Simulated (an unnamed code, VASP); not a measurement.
# GaP in two plane-wave programs

One calculation is typed for both programs; each brings its own data sets. How far apart do they land? The structure shown comes from an earlier run, which isn't shown and may have moved the atoms alone.

Method: plane waves, with VASP 6.6.1 beside it; LDA and PBEsol, in the unnamed code.

### Step 1. Starting point

Symmetry: F-43m, No. 216, cubic system. Conventional cell: a = 5.391 Å, b = 5.391 Å, c = 5.391 Å, α = 90.00°, β = 90.00°, γ = 90.00°. Nearest to Ga lie 4 P at 2.33 Å. Nearest to P lie 4 Ga at 2.33 Å. Farther neighbours are not listed.

### Step 2. The unnamed code: elastic constants, LDA

The unnamed code runs on its default PAW (the set named soft_2) files.

Elastic constants are differences of stresses under small strains, so they test the stress and the mesh.

input.yaml

```yaml
crystal:
  lattice:
    - [0.0, 2.6956500813, 2.6956500813]
    - [2.6956500813, 0.0, 2.6956500813]
    - [2.6956500813, 2.6956500813, 0.0]
  atoms:
    - { symbol: Ga, position: [0.0, 0.0, 0.0] }
    - { symbol: P, position: [0.25, 0.25, 0.25] }
kpoints:
  mp_grid: { grid: [8, 8, 8] }
hamiltonian:
  xc: lda
scf:
  occupations: { method: gaussian, width: 0.02 }
output:
  forces: true
  stress: true
  eigenvalues: true
elastic:
  mode: relaxed_ion
  stencil: two_point
```

The run is started by

```bash
dft run input.yaml --threads 4 --pin off --max-ram 8192MiB --backend cpu --events-out ev --progress --plain --runs-dir out
```

Numbers of over 12 decimals in the logs are rounded to 6 here.

The log of the run:

```text
Engine: dft, aarch64-unknown-linux-gnu
Pseudopotentials: kind: paw
Pseudopotential: Ga, paw, valence charge 13, recommended cutoff 420 eV (normal), Ga.paw
Pseudopotential: P, paw, valence charge 5, recommended cutoff 420 eV (normal), P.paw
Functional definition: SPW92
  exchange = slater_x
  correlation = pw_c
Crystal: 2 atoms, lattice volume = 39.176 Å³
Basis set: ecut = 420 eV, 749 PW (Γ)
Bands: 13, of which v1, the nominal top of the filled ones, is band 9 counted from 1 (8 counted from 0)
Symmetry: 24 space group operations
Space group: F-43m (ITA 216), of the structure as read, at distance tolerance 3.4e-5 Å
k-points: 29 of 512 (time reversal used)
Non-local potential: Ga, projectors of the file, l = 0: 2, l = 1: 2, l = 2: 3, l = 3: 1
Non-local potential: P, projectors of the file, l = 0: 2, l = 1: 2, l = 2: 2
PAW form: soft (Blöchl's): semilocal exchange-correlation on the pseudo side does not see the compensation charge
PAW frozen core: Ga, regenerated for the run's functional, and the local potential with it (the file was generated under x = pbe(κ = 0.804, μ = 0.219515), c = pbe(β = 0.066725))
PAW frozen core: P, regenerated for the run's functional, and the local potential with it (the file was generated under x = pbe(κ = 0.804, μ = 0.219515), c = pbe(β = 0.066725))
PAW one-centre angular grid: Ga, 590 points (default); XC on 64 Gauss nodes
PAW one-centre angular grid: P, 110 points (default); XC on 64 Gauss nodes
Initial density: superposition of atomic densities (neutral atoms: chi_scale 0, normalization atom), corrected by the library's trained network
Initial wavefunctions: pseudopotential atomic-orbital guess
Functional: x = slater, c = lda
SCF iter   1: F=—  HF=-4433.771517 eV  |F-HF|=—  |Δ(HF+E_count)|=         —  Δρ=6.38e-3  dr2=1.57e-2  ethr=1.77e-3  ⟨swp⟩=6.4  Hψ=2570  notcnv=0
preconditioner: auto → none  [insulator: Δε(μ)=1.372 eV  Ē_g=15.646 eV  σ=0.020 eV  W_gap=1.00  n_scr=14 (ndim 8)  ℏωp=25.2 eV  f_vac=0.009  D(μ)=0.00/eV (n_scr^D=0)  ε∞_Penn≈3.6]
SCF iter   2: F=—  HF=-4433.766036 eV  |F-HF|=—  |Δ(HF+E_count)|=   5.48e-3  Δρ=3.06e-3  dr2=1.55e-3  ethr=8.73e-5  ⟨swp⟩=3.1  Hψ=844  notcnv=0
SCF iter   3: F=—  HF=-4433.765643 eV  |F-HF|=—  |Δ(HF+E_count)|=   3.93e-4  Δρ=9.65e-4  dr2=2.64e-4  ethr=8.62e-6  ⟨swp⟩=2.0  Hψ=751  notcnv=0
SCF iter   4: F=—  HF=-4433.765545 eV  |F-HF|=—  |Δ(HF+E_count)|=   9.81e-5  Δρ=3.72e-4  dr2=2.37e-5  ethr=1.47e-6  ⟨swp⟩=2.0  Hψ=690  notcnv=0
SCF iter   5: F=—  HF=-4433.765542 eV  |F-HF|=—  |Δ(HF+E_count)|=   3.13e-6  Δρ=2.01e-5  dr2=9.79e-8  ethr=1.32e-7  ⟨swp⟩=2.4  Hψ=643  notcnv=0
SCF iter   6: F=—  HF=-4433.765545 eV  |F-HF|=—  |Δ(HF+E_count)|=   2.79e-6  Δρ=4.18e-6  dr2=4.75e-9  ethr=5.44e-10  ⟨swp⟩=2.2  Hψ=639  notcnv=0
SCF iter   7: F=—  HF=-4433.765545 eV  |F-HF|=—  |Δ(HF+E_count)|=   1.29e-9  Δρ=3.70e-7  dr2=5.36e-11  ethr=2.64e-11  ⟨swp⟩=2.0  Hψ=647  notcnv=0
SCF iter   8: F=—  HF=-4433.765545 eV  |F-HF|=—  |Δ(HF+E_count)|=  6.64e-11  Δρ=4.73e-8  dr2=9.52e-13  ethr=2.98e-13 (applied; sched 1.00e-12)  ⟨swp⟩=2.7  Hψ=709  notcnv=0
SCF iter   9: F=-4433.765545 eV  HF=-4433.765545 eV  |F-HF|=9.09e-13  |Δ(HF+E_count)|=  9.09e-13  Δρ=6.16e-9  dr2=1.03e-14  ethr=1.00e-12  ⟨swp⟩=5.7  Hψ=1679  notcnv=0
SCF 1 converged in 9 iterations: F = -4433.765545 eV  dr2 = 1.03e-14
  greatest PAW one-centre occupation: 0.994 electrons in one spin orbital (limit 2), on the Ga atom at site 0 (counted from 0), in its partial waves of l = 2
Crystal: 2 atoms, lattice volume = 39.098 Å³
Symmetry: 8 space group operations
k-points: 59 of 512 (time reversal used)
Initial density: handed on by an earlier stage of this run
Initial wavefunctions: those handed on with the density
iter 1 solved again at ethr=5.30e-8 eV; its pass at ethr=3.10e-3 eV (dr2=9.55e-6 eV) is discarded
SCF iter   1: F=—  HF=-4433.765488 eV  |F-HF|=—  |Δ(HF+E_count)|=         —  Δρ=1.46e-4  dr2=9.70e-6  ethr=5.30e-8  ⟨swp⟩=2.8  Hψ=5558  notcnv=0
preconditioner: auto → none  [insulator: Δε(μ)=1.411 eV  Ē_g=15.638 eV  σ=0.020 eV  W_gap=1.00  n_scr=14 (ndim 8)  ℏωp=25.2 eV  f_vac=0.003  D(μ)=0.00/eV (n_scr^D=0)  ε∞_Penn≈3.6]
SCF iter   2: F=—  HF=-4433.765485 eV  |F-HF|=—  |Δ(HF+E_count)|=   3.39e-6  Δρ=5.87e-5  dr2=1.08e-6  ethr=5.30e-8  ⟨swp⟩=2.0  Hψ=1001  notcnv=0
SCF iter   3: F=—  HF=-4433.765483 eV  |F-HF|=—  |Δ(HF+E_count)|=   1.92e-6  Δρ=2.30e-5  dr2=1.70e-7  ethr=6.00e-9  ⟨swp⟩=2.3  Hψ=1269  notcnv=0
SCF iter   4: F=—  HF=-4433.765483 eV  |F-HF|=—  |Δ(HF+E_count)|=   5.16e-8  Δρ=6.20e-6  dr2=7.23e-9  ethr=9.45e-10  ⟨swp⟩=2.0  Hψ=1299  notcnv=0
SCF iter   5: F=—  HF=-4433.765483 eV  |F-HF|=—  |Δ(HF+E_count)|=   3.26e-9  Δρ=1.83e-6  dr2=6.28e-10  ethr=4.02e-11  ⟨swp⟩=2.0  Hψ=1284  notcnv=0
SCF iter   6: F=—  HF=-4433.765483 eV  |F-HF|=—  |Δ(HF+E_count)|=  7.64e-11  Δρ=2.13e-7  dr2=7.67e-12  ethr=3.49e-12  ⟨swp⟩=2.1  Hψ=920  notcnv=0
[...]
relax step   2: F+E_penalty+E_count = -4433.76551096 eV  Δ(F+E_penalty+E_count) = -1.011e-5 eV  max|allowed force component| = 7.019e-3 eV/Å  Δτ_max = 0.0004 Å  (7 SCF iters, accepted)
[...]
relax step   3: F+E_penalty+E_count = -4433.76551331 eV  Δ(F+E_penalty+E_count) = -2.346e-6 eV  max|allowed force component| = 1.938e-8 eV/Å  Δτ_max = 0.0003 Å  (6 SCF iters, accepted)
[...]
relax step   1: F+E_penalty+E_count = -4433.76550085 eV  Δ(F+E_penalty+E_count) = +0.000e0 eV  max|allowed force component| = 1.617e-2 eV/Å  Δτ_max = 0.0000 Å  (9 SCF iters, accepted)
[...]
relax step   2: F+E_penalty+E_count = -4433.76551331 eV  Δ(F+E_penalty+E_count) = -1.245e-5 eV  max|allowed force component| = 4.770e-9 eV/Å  Δτ_max = 0.0008 Å  (7 SCF iters, accepted)
iter 1 solved again at ethr=1.00e-12 eV; its pass at ethr=3.10e-3 eV (dr2=3.08e-14 eV) is discarded
SCF iter   1: F=—  HF=-4433.765513 eV  |F-HF|=—  |Δ(HF+E_count)|=         —  Δρ=1.04e-8  dr2=2.46e-14  ethr=1.00e-12  ⟨swp⟩=3.0  Hψ=8512  notcnv=0
SCF iter   2: F=-4433.765513 eV  HF=-4433.765513 eV  |F-HF|=0.00e0  |Δ(HF+E_count)|=  1.82e-12  Δρ=4.79e-9  dr2=4.48e-15  ethr=1.00e-12  ⟨swp⟩=4.8  Hψ=4355  notcnv=0
SCF 10 converged in 2 iterations: F = -4433.765513 eV  dr2 = 4.48e-15
SCF converged after 9 iterations
Free energy (F): -4433.765545 eV
Harris-Foulkes:  -4433.765545 eV  (|F-HF|=9.09e-13)
Internal energy: -4433.765545 eV  (E = F + TS)
E sigma→0 (E₀):  -4433.765545 eV
Fermi energy:    7.976980 eV
--- Per-component energies (eV) ---
  E_band       = -58.362107
  E_kinetic    = 187.693378
  E_local      = -2183.881912  (includes V_loc(G=0)·N_el)
  E_nonlocal   = 462.042785
  E_hartree    = 1009.028417
  E_xc         = -130.660495
  E_vxc        = -120.347924  (∫ρ·V_xc dr)
  E_paw        = -2452.774820  (= ΣΔE_a)
  E_vpaw       = -421.925146  (= ΣTr[D̂ρ^β])
  E_aug_tail   = -0.000127  (compensation charges beyond the density's cutoff)
  E_ewald      = -1327.058604
  E_core_change = 1.845831  (= ΣΔE_core)
  E_smearing   = -0.000000  (= −TS)
  E_closure    = -0.000000  (closes the sum)
  Σ components = -4433.765545   (vs F -4433.765545, Δ=0.00e0)
--- Forces (eV/Å), atoms counted from 1 ---
  atom   1  Ga     0.00000000    -0.00000000     0.00000000
  atom   2  P     -0.00000000     0.00000000     0.00000000
  max |Σ_I F_I| component: 1.48e-16 eV/Å
--- Stress (GPa, compression-positive) ---
       -0.004618       0.000000       0.000000
        0.000000      -0.004618       0.000000
        0.000000       0.000000      -0.004618
  P = ⅓ Tr σ = -0.0046 GPa (-0.046 kbar)
--- Band table (eV; the first three rows and the last of 29) ---
  k-point 0: bands = [... 5 lower, -5.5087, 7.2617, 7.2617, 7.2617, 9.1426, 11.0386, 11.0386, 11.0386]
  k-point 1: bands = [... 5 lower, -5.2976, 5.5793, 7.0151, 7.0151, 9.7185, 11.4059, 11.4059, 11.6762]
  k-point 2: bands = [... 5 lower, -4.6974, 3.2512, 6.5579, 6.5579, 9.3632, 11.9249, 11.9249, 13.6086]
  k-point 28: bands = [... 5 lower, -2.2470, 0.4738, 3.4835, 3.6265, 11.8601, 12.1655, 13.2567, 13.3183]
--- Elastic constants: 2 strain directions × 2 members + reference (group order 24) ---
  dense FFT box of the reference and of every strained cell: 27×27×27
  strains applied: 11, 23; error gains: componentwise 1.00 (the most a stress slope's error grows in a printed constant), spectral 1.73 (1 for all six strains in a standard setting)
  C = ∂σ_k/∂η_j (tension-positive GPa; Voigt order 11 22 33 23 13 12):
       142.506     63.961     63.961      0.000      0.000      0.000
        63.961    142.506     63.961      0.000      0.000      0.000
        63.961     63.961    142.506      0.000      0.000     -0.000
        -0.000     -0.000     -0.000     71.044      0.000     -0.000
        -0.000     -0.000     -0.000      0.000     71.044      0.000
         0.000     -0.000      0.000      0.000      0.000     71.044
  reference stress σ⁰ (GPa):      0.005      0.005      0.005     -0.000     -0.000     -0.000
  C* (energy form; C + prestress term) asymmetry max|C*_kj − C*_jk| = 2.132e-14 GPa — a small one proves nothing (zero by symmetry where the batch's group is 432, −43m or m−3m); a large one is finite-difference/SCF noise where every solve meets its electron count
  moduli (Voigt/Reuss/Hill, GPa): K = 90.14/90.14/90.14   G = 58.34/53.68/56.01   E = 139.19   ν = 0.243
  mechanically stable: yes (min eigenvalue of sym C = 71.04 GPa)
  strain η (Voigt 11):  stress-route row diagonal C_11 = 142.51 GPa, energy-path curvature d²(F+E_count+ΔE)/dδ²/Ω₀ = 142.36 GPa
         δ    σ_11 (GPa)             F (eV)   n_scf  n_hpsi   n_pw
    -2.000e-3      -0.2807       -4433.7654831       8   15522    778   relax 0 steps, max|allowed force component| 7.98e-17 eV/Å
     2.000e-3       0.2894       -4433.7654747       5   11444    778   relax 0 steps, max|allowed force component| 3.12e-16 eV/Å
  strain η (Voigt 23):  stress-route row diagonal C_44 = 71.04 GPa, energy-path curvature d²(F+E_count+ΔE)/dδ²/Ω₀ = 71.09 GPa
         δ    σ_23 (GPa)             F (eV)   n_scf  n_hpsi   n_pw
    -2.000e-3      -0.1421       -4433.7655133       2   13735    778   relax 3 steps, max|allowed force component| 1.94e-8 eV/Å
     2.000e-3       0.1421       -4433.7655133       2   13758    778   relax 2 steps, max|allowed force component| 4.77e-9 eV/Å
```

It took 19 s on 4 threads of Arm Neoverse N1, shared host; peak memory 0.39 GiB.

Reading the cycles: dr2 is the Hartree energy of the density residual (eV), the measure of convergence; HF is the Harris–Foulkes estimate of the energy, which meets the free energy F at convergence.

(Continued in part 2 of 3.)

[Lines on the potential files, build, host, timing and source positions are cut from VASP's logs without a mark.]

[Logs are printed without paths, hosts, clocks, repeated set-up lines and the standing remarks that a program may print on its own settings, such as how far it seeks lower states.]

[Hosts, paths, dates, database ids (printed as entryN), source tags and the programs' standing remarks are cut or masked in the printed files.]

[VASP runs that did not converge can be left out without a line of their own.]
